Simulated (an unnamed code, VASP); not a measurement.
**Cross-check of B27P26 (V_P) between VASP and the unnamed code**

Aim: how closely do two programs agree when they are given the same cell, functional and k mesh? Of the first pair: The structure shown is the start of the unnamed-code relaxation below; VASP solves that cell, so the two are compared at the walk's first step.

Calculated with the unnamed code; plane waves, with VASP 6.6.1 beside it; r2SCAN.

## 1. The starting structure

The cell holds 53 atoms: 27 B and 26 P. Its edges and angles: a = 9.623 Å, b = 9.623 Å, c = 9.623 Å, α = 60.0°, β = 60.0°, γ = 60.0°. It derives from BP (BP (F-43m)). Nearest the centre at fractional (0.250, 0.583, 0.583): B17 at 1.93 Å, B9 at 1.95 Å, B18 at 1.98 Å, B15 at 2.00 Å, P40 at 3.17 Å, P50 at 3.17 Å, P39 at 3.18 Å, P33 at 3.20 Å.

Structure file:

```cif
data_structure
_symmetry_space_group_name_H-M 'P 1'
_symmetry_Int_Tables_number 1
_cell_length_a 9.6231
_cell_length_b 9.6231
_cell_length_c 9.6231
_cell_angle_alpha 60.000
_cell_angle_beta 60.000
_cell_angle_gamma 60.000
_cell_volume 630.13
loop_
_atom_site_label
_atom_site_type_symbol
_atom_site_fract_x
_atom_site_fract_y
_atom_site_fract_z
_atom_site_occupancy
B1 B 0.99940 0.99426 0.00371 1
B2 B 0.00049 0.99386 0.33597 1
B3 B 0.99734 0.00023 0.67257 1
B4 B 0.99703 0.33960 0.99788 1
B5 B 0.00453 0.33361 0.32763 1
B6 B 0.99962 0.32986 0.67274 1
B7 B 0.99948 0.67282 0.99729 1
B8 B 0.99798 0.67055 0.32834 1
B9 B 0.00133 0.66760 0.67048 1
B10 B 0.33179 0.00582 0.99994 1
B11 B 0.32758 0.00007 0.33771 1
B12 B 0.33409 0.99852 0.66198 1
B13 B 0.33531 0.33758 0.99437 1
B14 B 0.33671 0.32713 0.33492 1
B15 B 0.33616 0.32830 0.67079 1
B16 B 0.33633 0.67003 0.99422 1
B17 B 0.33005 0.66919 0.33799 1
B18 B 0.33266 0.67277 0.66308 1
B19 B 0.67186 0.99509 0.99866 1
B20 B 0.67105 0.99435 0.33295 1
B21 B 0.67260 0.99667 0.66390 1
B22 B 0.66290 0.33543 0.99671 1
B23 B 0.66461 0.33109 0.33970 1
B24 B 0.66797 0.32749 0.66695 1
B25 B 0.67049 0.66836 0.99398 1
B26 B 0.66997 0.66069 0.33604 1
B27 B 0.66171 0.66640 0.66648 1
P28 P 0.25233 0.25099 0.24375 1
P29 P 0.24719 0.24732 0.58261 1
P30 P 0.24987 0.25294 0.91981 1
P31 P 0.25187 0.58002 0.24634 1
P32 P 0.24485 0.58612 0.92076 1
P33 P 0.24834 0.91377 0.24824 1
P34 P 0.24583 0.91982 0.58745 1
P35 P 0.24373 0.91967 0.91790 1
P36 P 0.58203 0.24895 0.25610 1
P37 P 0.58316 0.25045 0.58838 1
P38 P 0.58090 0.25625 0.91570 1
P39 P 0.57826 0.58836 0.25125 1
P40 P 0.57713 0.58674 0.58475 1
P41 P 0.58182 0.58877 0.91202 1
P42 P 0.58907 0.91666 0.24562 1
P43 P 0.58313 0.92271 0.58083 1
P44 P 0.58508 0.91976 0.91040 1
P45 P 0.91414 0.25632 0.24861 1
P46 P 0.91533 0.25339 0.58670 1
P47 P 0.92071 0.24951 0.91095 1
P48 P 0.92252 0.58368 0.24728 1
P49 P 0.91571 0.58078 0.58060 1
P50 P 0.91756 0.58637 0.91044 1
P51 P 0.92187 0.91239 0.25156 1
P52 P 0.91375 0.91880 0.58823 1
P53 P 0.92248 0.91379 0.91715 1
```

## 2. The unnamed code: relaxation, r2SCAN

The unnamed code runs on its PAW soft_1 files.

The two programs are compared at the cell with which this relaxation starts, whose forces are those of its first step.

input.yaml reads:

```yaml
crystal:
  lattice:
    - [0.0, 2.26818541, 2.26818541]
    - [2.26818541, 0.0, 2.26818541]
    - [2.26818541, 2.26818541, 0.0]
  atoms:
    - { symbol: B, position: [0.0, 0.0, 0.0] }
    - { symbol: P, position: [0.75, 0.75, 0.75] }
  supercell: [3, 3, 3]
  defects: [{ vacancy: 9 }]
basis:
  ecutwfc: 500
  xc_grid: 2
hamiltonian:
  xc: r2scan
  pseudopotentials: { kind: paw, paw: { folder: soft_1 } }
kpoints:
  mp_grid: { grid: [2, 2, 2], shift: [0.5, 0.5, 0.5] }
magnetization:
  spin_polarized: true
  initial_magnetization: 1
  spin_locking: { lock_magnetization: hard }
scf:
  occupations: { method: fixed }
  max_iter: 60
output:
  forces: true
  charged_corrections: { epsilon: 9.31, static_epsilon: 9.42 }
relax:
  f_tol: 0.02
  max_steps: 80
  random_displacement: { amplitude: 0.05, seed: 3614 }
checkpoint:
  write: "../q0_M1.relax.run"
  compress: false
  write_wavefunctions: true
  write_every: 100000
```

Launch:

```
dft run input.yaml --threads 4 --pin off --max-ram 7536MiB --backend cpu --events-out ev --progress --plain --runs-dir out
```

Numbers of over 12 decimals in the logs are rounded to 6 here.

The log of the run:

```text
Warning: This run holds its total moment fixed (magnetization.spin_locking.lock_magnetization: hard) and mixes its density by anderson or broyden (scf.mixing.algorithm, typed or taken by auto). Slabs with a fixed moment have converged under broyden above another state at the same moment, at the default mixing steps and at smaller ones, and under scf.lower_state_search: standard, light or off a state that such a mixer [...]
Engine: dft, x86_64-unknown-linux-gnu
Pseudopotentials: kind: paw
Pseudopotential: B, paw, valence charge 3, recommended cutoff 500 eV (meta_gga), soft_1/B.paw
Pseudopotential: P, paw, valence charge 5, recommended cutoff 500 eV (meta_gga), soft_1/P.paw
Functional definition: r2SCAN
  parameter k0 = 0.174
  parameter k1 = 0.065
  parameter a1 = 4.9479
  exchange = r2scan_x(k0 = k0, k1 = k1, a1 = a1)
  correlation = r2scan_c
Crystal: 53 atoms, lattice volume = 630.129 Å³
Basis set: ecut = 500 eV, 16049 PW (Γ), exchange–correlation on 144×144×144 points (8 copies of the dense FFT grid, shifted against one another)
Bands: 159, of which v1, the nominal top of the filled ones, is band 106 counted from 1 (105 counted from 0)
Symmetry: 1 space group operations
k-points: 4 of 8 (time reversal used)
Non-local potential: B, projectors of the file, l = 0: 2, l = 1: 2, l = 2: 1
Non-local potential: P, projectors of the file, l = 0: 2, l = 1: 2, l = 2: 1
PAW form: soft (Blöchl's): semilocal exchange-correlation on the pseudo side does not see the compensation charge
PAW frozen core: B, regenerated for the run's functional (the file was generated under x = pbe(κ = 0.804, μ = 0.219515), c = pbe(β = 0.066725))
PAW frozen core: P, regenerated for the run's functional (the file was generated under x = pbe(κ = 0.804, μ = 0.219515), c = pbe(β = 0.066725))
PAW one-centre angular grid: B, 302 points (default); XC on 223 of its mesh's 2233 points in the sphere
PAW one-centre angular grid: P, 302 points (default); XC on 160 Gauss nodes
Initial density: superposition of atomic densities (chi_scale 0.1, normalization cell)
Starting moments: Σ|m| = 1 μB on 53 of 53 sites
Initial wavefunctions: pseudopotential atomic-orbital guess
Functional: x = r2scan, c = r2scan; τ floored in thin density (d = 2e-4 eV/Å³)
SCF iter   1: F=—  HF=-23992.768286 eV  |F-HF|=—  |Δ(HF+E_count)|=         —  Δρ=4.19e-2 (↑4.16e-2 ↓4.19e-2)  dr2=4.59e1  dr2_τ=1.34e0  dr2_m=3.68e-2  M=1.000 μB ∫|m|=1.005 μB  β_m=1.20  ethr=3.10e-3  ⟨swp⟩=5.8  Hψ=4941  notcnv=0  defer=394
preconditioner: auto → Resta (q_TF=auto, 2.274 Å⁻¹)  ε∞=4.5  [insulator: Δε(μ)=0.193 eV  Ē_g=11.543 eV  n_scr=136 (ndim 8)  ℏωp=21.5 eV  f_vac=0.000  ε∞_Penn≈4.5]
spin=Collinear: Resta preconditioning applied to the charge; magnetization (m = ρ↑ − ρ↓) channel mixes plain (no charge-response kernel on spin).
SCF iter   2: F=—  HF=-23986.920243 eV  |F-HF|=—  |Δ(HF+E_count)|=    5.85e0  Δρ=2.90e-2 (↑2.89e-2 ↓2.90e-2)  dr2=2.09e1  dr2_τ=4.47e-2  dr2_m=1.32e-3  M=1.000 μB ∫|m|=1.111 μB  β_m=1.20  ethr=3.10e-3  ⟨swp⟩=2.4  Hψ=1993  notcnv=0  defer=400  κ⁻¹=1.0e0(r=1)
SCF iter   3: F=—  HF=-23983.915545 eV  |F-HF|=—  |Δ(HF+E_count)|=    3.00e0  Δρ=1.01e-2 (↑1.01e-2 ↓1.00e-2)  dr2=2.33e0  dr2_τ=9.00e-3  dr2_m=8.00e-4  M=1.000 μB ∫|m|=1.216 μB  β_m=1.20  ethr=3.10e-3  ⟨swp⟩=2.5  Hψ=1772  notcnv=0  defer=404  κ⁻¹=6.4e-2(r=2)
SCF iter   4: F=—  HF=-23983.843217 eV  |F-HF|=—  |Δ(HF+E_count)|=   7.23e-2  Δρ=4.90e-3 (↑4.90e-3 ↓4.90e-3)  dr2=6.30e-1  dr2_τ=1.75e-3  dr2_m=9.86e-5  M=1.000 μB ∫|m|=1.214 μB  β_m=1.20  ethr=1.10e-3  ⟨swp⟩=2.9  Hψ=1707  notcnv=0  defer=411  κ⁻¹=7.1e-3(r=3)
SCF iter   5: F=—  HF=-23983.819833 eV  |F-HF|=—  |Δ(HF+E_count)|=   2.34e-2  Δρ=9.63e-4 (↑9.63e-4 ↓9.57e-4)  dr2=1.47e-2  dr2_τ=4.00e-4  dr2_m=2.24e-4  M=1.000 μB ∫|m|=1.189 μB  β_m=1.20  ethr=2.99e-4  ⟨swp⟩=2.9  Hψ=1719  notcnv=0  defer=411  κ⁻¹=1.3e-4(r=4)
SCF iter   6: F=—  HF=-23983.824945 eV  |F-HF|=—  |Δ(HF+E_count)|=   5.11e-3  Δρ=6.47e-4 (↑6.47e-4 ↓6.41e-4)  dr2=5.97e-3  dr2_τ=1.33e-4  dr2_m=2.20e-5  M=1.000 μB ∫|m|=1.202 μB  β_m=1.20  ethr=6.97e-6  ⟨swp⟩=3.5  Hψ=1659  notcnv=0  defer=412  κ⁻¹=9.7e-5(r=5)
SCF iter   7: F=—  HF=-23983.827936 eV  |F-HF|=—  |Δ(HF+E_count)|=   2.99e-3  Δρ=2.08e-4 (↑2.05e-4 ↓2.08e-4)  dr2=6.67e-4  dr2_τ=9.82e-6  dr2_m=2.45e-5  M=1.000 μB ∫|m|=1.207 μB  β_m=1.20  ethr=2.83e-6  ⟨swp⟩=2.5  Hψ=1768  notcnv=0  defer=412  κ⁻¹=1.2e-5(r=6)
[...]
k-point 2 ↑: bands = [... 102 lower, 7.8139, 8.0706, 8.2383, 9.3760, 10.1904, 10.2640, 10.7081, 11.5583, ... 49 higher]
  k-point 3 ↓: bands = [... 102 lower, 7.8639, 8.0989, 8.6703, 10.0210, 10.6720, 10.7463, 10.9011, 11.5737, ... 49 higher]
--- Relaxed structure (5 steps of the walk, 5 accepted, 0 SCFs on fresh bases) ---
  F+E_penalty+E_count = -23985.65911692 eV   max|allowed force component| = 9.290e-3 eV/Å
  atoms:
    - { symbol: B, position: [-0.000163269, 0.000519276, -0.000248027] }
    - { symbol: P, position: [0.249944, 0.250411, 0.249614] }
    - { symbol: B, position: [-2.978018269760588e-5, 0.000263002, 0.333003] }
    - { symbol: P, position: [0.249230, 0.253391, 0.582263] }
    - { symbol: B, position: [3.549703127163768e-6, 0.000221762, 0.666677] }
    - { symbol: P, position: [0.249364, 0.253276, 0.914726] }
    - { symbol: B, position: [-1.6629832192471827e-5, 0.333779, -0.000528821] }
    - { symbol: P, position: [0.249229, 0.583042, 0.252583] }
    - { symbol: B, position: [-2.1747922315379364e-5, 0.333787, 0.333016] }
    - { symbol: B, position: [-5.604081460125476e-5, 0.333757, 0.666590] }
    - { symbol: P, position: [0.249500, 0.583310, 0.914875] }
    - { symbol: B, position: [7.445228362434886e-6, 0.667448, -0.000560536] }
    - { symbol: P, position: [0.249348, 0.915578, 0.252452] }
    - { symbol: B, position: [-6.085538201516805e-5, 0.667358, 0.332982] }
    - { symbol: P, position: [0.249493, 0.915676, 0.582524] }
    - { symbol: B, position: [-0.018257, 0.673172, 0.672384] }
    - { symbol: P, position: [0.249771, 0.917173, 0.916381] }
    - { symbol: B, position: [0.333108, 0.00067188, -0.000158565] }
    - { symbol: P, position: [0.583245, 0.250474, 0.249719] }
    - { symbol: B, position: [0.333644, 0.000219734, 0.333035] }
    - { symbol: P, position: [0.581702, 0.253269, 0.582401] }
    - { symbol: B, position: [0.333125, 0.000781942, 0.666148] }
    - { symbol: P, position: [0.583271, 0.250445, 0.916307] }
    - { symbol: B, position: [0.333645, 0.333816, -0.000572999] }
    - { symbol: P, position: [0.581725, 0.583158, 0.252486] }
    - { symbol: B, position: [0.333551, 0.333750, 0.332979] }
    - { symbol: P, position: [0.581851, 0.583296, 0.582536] }
    - { symbol: B, position: [0.339375, 0.315477, 0.672410] }
    - { symbol: P, position: [0.583364, 0.583573, 0.916388] }
    - { symbol: B, position: [0.333122, 0.666932, -1.9045490267433074e-5] }
    - { symbol: P, position: [0.583269, 0.917064, 0.249683] }
    - { symbol: B, position: [0.339334, 0.673167, 0.314796] }
    - { symbol: P, position: [0.583357, 0.917163, 0.582799] }
    - { symbol: B, position: [0.340116, 0.673942, 0.673148] }
    - { symbol: P, position: [0.583357, 0.917152, 0.916372] }
    - { symbol: B, position: [0.666691, 0.000482665, -0.000275024] }
    - { symbol: P, position: [0.916611, 0.250447, 0.249647] }
    - { symbol: B, position: [0.666718, 0.000513489, 0.332869] }
    - { symbol: P, position: [0.916589, 0.250415, 0.582983] }
    - { symbol: B, position: [0.666815, 0.000662263, 0.666133] }
    - { symbol: P, position: [0.916683, 0.250478, 0.916286] }
    - { symbol: B, position: [0.666719, 0.333637, -0.000245217] }
    - { symbol: P, position: [0.916593, 0.583749, 0.249629] }
    - { symbol: B, position: [0.666433, 0.333776, 0.333021] }
    - { symbol: P, position: [0.919563, 0.583048, 0.582272] }
    - { symbol: B, position: [0.666401, 0.333807, 0.666685] }
    - { symbol: P, position: [0.919452, 0.583159, 0.914767] }
    - { symbol: B, position: [0.666846, 0.666904, -0.000122353] }
    - { symbol: P, position: [0.916680, 0.917055, 0.249713] }
    - { symbol: B, position: [0.666405, 0.667444, 0.333044] }
    - { symbol: P, position: [0.919432, 0.915581, 0.582373] }
    - { symbol: B, position: [0.666962, 0.666927, 0.666149] }
    - { symbol: P, position: [0.916655, 0.917068, 0.916299] }
```

Run time: 5.7 min. Hardware: 4 threads of Intel Xeon Platinum 8259CL at 2.50GHz (Skylake/Cascade Lake), shared host; peak memory 3.5 GiB.

Reading the cycles: dr2 is the Hartree energy of the density residual (eV), the measure of convergence; HF is the Harris–Foulkes estimate of the energy, which meets the free energy F at convergence.

## 3. VASP: single point, r2SCAN, start cell, pair 1

The same cell, functional and mesh now go to VASP, with its own data sets.

Lines of VASP's logs that name or quote its potential files are left out.

INCAR reads:

```
SYSTEM = B27P26
PREC = Accurate
ENCUT = 460
EDIFF = 1E-06
NELM = 200
ISMEAR = 0
SIGMA = 0.01
LREAL = Auto
ALGO = Normal
METAGGA = R2SCAN
LASPH = .TRUE.
NBANDS = 144
ISPIN = 2
MAGMOM = 0 0 0 0 0 0 0 0 0.09 0.01 0 0.01 0 0 0.09 0.01 0.09 0.08 0 0 0.01 0 0 0 0.01 0 0.01 -0 0 -0 0 0 -0 0 -0 -0 -0 -0 -0 0 -0 -0 -0 -0 -0 -0 -0 -0 0 -0 -0 -0 -0
LORBIT = 11
LWAVE = .FALSE.
LCHARG = .FALSE.
ISIF = 2
ISYM = 0
NUPDOWN = 1
GGA_COMPAT = .FALSE.
LMIXTAU = .TRUE.
KPAR = 4
```

POSCAR reads:

```
B27P26
1.0
    0.0000000000      6.8045562257      6.8045562257
    6.8045562257      0.0000000000      6.8045562257
    6.8045562257      6.8045562257      0.0000000000
B P
27 26
Direct
    0.9994017244      0.9942592876      0.0037119247
    0.0004880553      0.9938592616      0.3359719465
    0.9973384745      0.0002263924      0.6725689888
    0.9970307395      0.3396012059      0.9978760555
    0.0045313756      0.3336122040      0.3276257740
    0.9996163600      0.3298559708      0.6727384341
    0.9994779233      0.6728188214      0.9972889488
    0.9979754007      0.6705459326      0.3283362538
    0.0013275664      0.6675984957      0.6704771551
    0.3317851194      0.0058185279      0.9999412893
    0.3275771301      0.0000664261      0.3377060787
    0.3340851225      0.9985170231      0.6619843897
    0.3353126088      0.3375828524      0.9943736963
    0.3367057930      0.3271250066      0.3349194899
    0.3361646115      0.3283016446      0.6707867271
    0.3363342037      0.6700253255      0.9942235763
    0.3300463580      0.6691883863      0.3379901530
    0.3326612236      0.6727724554      0.6630845349
    0.6718598316      0.9950893197      0.9986608972
    0.6710455243      0.9943499622      0.3329473554
    0.6726044063      0.9966711275      0.6639040593
    0.6629038471      0.3354285606      0.9967074267
    0.6646099099      0.3310874986      0.3396955545
    0.6679697175      0.3274924075      0.6669502535
    0.6704894998      0.6683597503      0.9939786668
    0.6699664679      0.6606865093      0.3360430018
    0.6617072224      0.6664001075      0.6664804948
    0.2523310769      0.2509890349      0.2437535888
    0.2471932694      0.2473247989      0.5826149963
    0.2498672865      0.2529412563      0.9198110490
    0.2518738832      0.5800160759      0.2463378866
    0.2448479291      0.5861154450      0.9207585759
    0.2483445568      0.9137703171      0.2482444768
    0.2458265381      0.9198224384      0.5874545477
    0.2437296342      0.9196704079      0.9179017401
    0.5820317106      0.2489545892      0.2560955398
    0.5831582352      0.2504530705      0.5883769444
    0.5809044512      0.2562462477      0.9157045358
    0.5782627653      0.5883604113      0.2512483464
    0.5771299949      0.5867387038      0.5847454805
    0.5818175159      0.5887741782      0.9120218563
    0.5890742713      0.9166578676      0.2456163113
    0.5831253161      0.9227132221      0.5808297953
    0.5850810645      0.9197582902      0.9103952991
    0.9141350727      0.2563173030      0.2486123186
    0.9153301543      0.2533876483      0.5867025516
    0.9207125773      0.2495105402      0.9109476495
    0.9225244515      0.5836822224      0.2472814456
    0.9157101938      0.5807779918      0.5805957610
    0.9175612329      0.5863732869      0.9104442368
    0.9218706249      0.9123872732      0.2515590206
    0.9137534901      0.9187979043      0.5882330702
    0.9224783060      0.9137858949      0.9171537853
```

KPOINTS reads:

```
Points of the shifted mesh
8
Reciprocal
 0.2500000000  0.2500000000  0.2500000000 1
 0.2500000000  0.2500000000  0.7500000000 1
 0.2500000000  0.7500000000  0.2500000000 1
 0.2500000000  0.7500000000  0.7500000000 1
 0.7500000000  0.2500000000  0.2500000000 1
 0.7500000000  0.2500000000  0.7500000000 1
 0.7500000000  0.7500000000  0.2500000000 1
 0.7500000000  0.7500000000  0.7500000000 1
```

Potentials, in the order of the species: B and P (PBE family, release 64).

Launch:

```
mpirun -np 8 vasp_std
```

The log of the run:

```text
[banner, memory and clock lines left out]
running    8 mpi-ranks, on    1 nodes
[...]
|                                                                             |
|           W    W    AA    RRRRR   N    N  II  N    N   GGGG   !!!           |
|           W    W   A  A   R    R  NN   N  II  NN   N  G    G  !!!           |
|           W    W  A    A  R    R  N N  N  II  N N  N  G       !!!           |
|           W WW W  AAAAAA  RRRRR   N  N N  II  N  N N  G  GGG   !            |
|           WW  WW  A    A  R   R   N   NN  II  N   NN  G    G                |
|           W    W  A    A  R    R  N    N  II  N    N   GGGG   !!!           |
|                                                                             |
|     For optimal performance we recommend to set                             |
|       NCORE = 2 up to number-of-cores-per-socket                            |
|     NCORE specifies how many cores store one orbital (NPAR=cpu/NCORE).      |
|     This setting can greatly improve the performance of VASP for DFT.       |
[...]
|                                                                             |
|     You enforced a specific xc type in the INCAR file but a different       |
|     [... a line on the potential file left out ...]
|     I HOPE YOU KNOW WHAT YOU ARE DOING!                                     |
|                                                                             |

 LDA part: xc-table for (None), standard interpolation
 POSCAR, INCAR and KPOINTS ok, starting setup
[...]
entering main loop
       N       E                     dE             d eps       ncg     rms          rms(c)
DAV:   1     0.511456674152E+03    0.51146E+03   -0.88847E+04  4608   0.122E+03
DAV:   2    -0.435644949481E+03   -0.94710E+03   -0.89324E+03  5568   0.220E+02
DAV:   3    -0.497942421152E+03   -0.62297E+02   -0.61292E+02  5656   0.533E+01
DAV:   4    -0.499417173310E+03   -0.14748E+01   -0.14623E+01  5776   0.860E+00
[...]
DAV:  16    -0.450820009728E+03    0.37166E-06   -0.47491E-05  5280   0.171E-02    0.113E-02
DAV:  17    -0.450820019309E+03   -0.95807E-05   -0.86900E-06  5312   0.847E-03    0.512E-03
DAV:  18    -0.450820019113E+03    0.19644E-06   -0.19345E-06  3744   0.417E-03
   1 F= -.45082002E+03 E0= -.45082002E+03  d E =-.833205E-17  mag=     1.0000
```

OUTCAR, selected parts (step 3):

```text
  FREE ENERGIE OF THE ION-ELECTRON SYSTEM (eV)
  ---------------------------------------------------
  free  energy   TOTEN  =      -450.8200191125 eV

  energy  without entropy=     -450.8200191125  energy(sigma->0) =     -450.82001911

 magnetization (x)
# of ion       s       p       d       tot
------------------------------------------
    1        0.000   0.002   0.000   0.002
    2        0.000   0.002   0.000   0.002
    3        0.000   0.001   0.000   0.002
    4        0.001   0.002   0.000   0.003
    5        0.000   0.001   0.000   0.001
    6        0.000   0.001   0.000   0.001
    7        0.000   0.002   0.000   0.002
    8        0.000   0.001   0.000   0.001
    9        0.034   0.067   0.000   0.101
   10        0.006   0.004   0.000   0.011
   11        0.000   0.002   0.000   0.002
   12        0.004   0.006   0.000   0.010
   13        0.000   0.002   0.000   0.002
[...]
--------------------------------------------------
tot          0.176   0.304   0.000   0.480

[... 1 further part left out ...]
```

The run ends at a pressure of -1.23 GPa, with forces up to 2.0 eV/Å.

## 4. Side by side

Known differences besides the potentials themselves: VASP starts from the moments at which the unnamed code ended; VASP keeps PBE cores, the unnamed code makes them for the functional; fixed occupations in the unnamed code, narrow Gaussian smearing in VASP; the cutoff is 500 eV in the unnamed code and 460 eV in VASP (PREC = Accurate, projectors in real space). Total energies have different zeros and are not compared.

Forces on 9 of the 53 atoms, those with the largest forces and the largest differences (eV/Å; atoms numbered as in POSCAR):

```tsv
atom	unnamed code x, y, z	VASP x, y, z
B9	-0.330, -1.745, -0.373	-0.306, -1.756, -0.385
B15	-0.783, 0.117, -1.019	-0.801, 0.138, -1.037
B17	-1.308, -0.825, 0.148	-1.317, -0.842, 0.173
B24	1.424, 0.053, 0.950	1.421, 0.053, 0.946
P32	-1.570, -0.852, 0.715	-1.570, -0.853, 0.709
P33	1.245, 1.121, 0.026	1.252, 1.122, 0.025
P34	-1.574, -0.813, -0.561	-1.574, -0.807, -0.559
P47	1.458, 0.657, -1.206	1.454, 0.652, -1.201
P52	-1.680, 0.873, 0.738	-1.680, 0.871, 0.734
```

The forces differ by 5.7 meV/Å r.m.s., which is 0.8 % of the r.m.s. force of 0.746 eV/Å (both taken over all components). Moments aren't recorded for both runs of this pair, so they may hold unlike magnetic states.

## 5. The unnamed code: relaxation, r2SCAN

This run makes the geometry at which the two programs are then compared.

The structure compared here is the end of the unnamed-code relaxation.

This is the run of step 2 again, met here at its other cell.

(Part 1 of 2 ends here.)

[Lines on the potential files, build, host, timing and source positions are cut from VASP's logs without a mark.]

[Logs are printed without paths, hosts, clocks, repeated set-up lines and the standing remarks that a program may print on its own settings, such as how far it seeks lower states.]

[Hosts, paths, dates, database ids (printed as entryN), source tags and the programs' standing remarks are cut or masked in the printed files.]

[VASP runs that did not converge can be left out without a line of their own.]
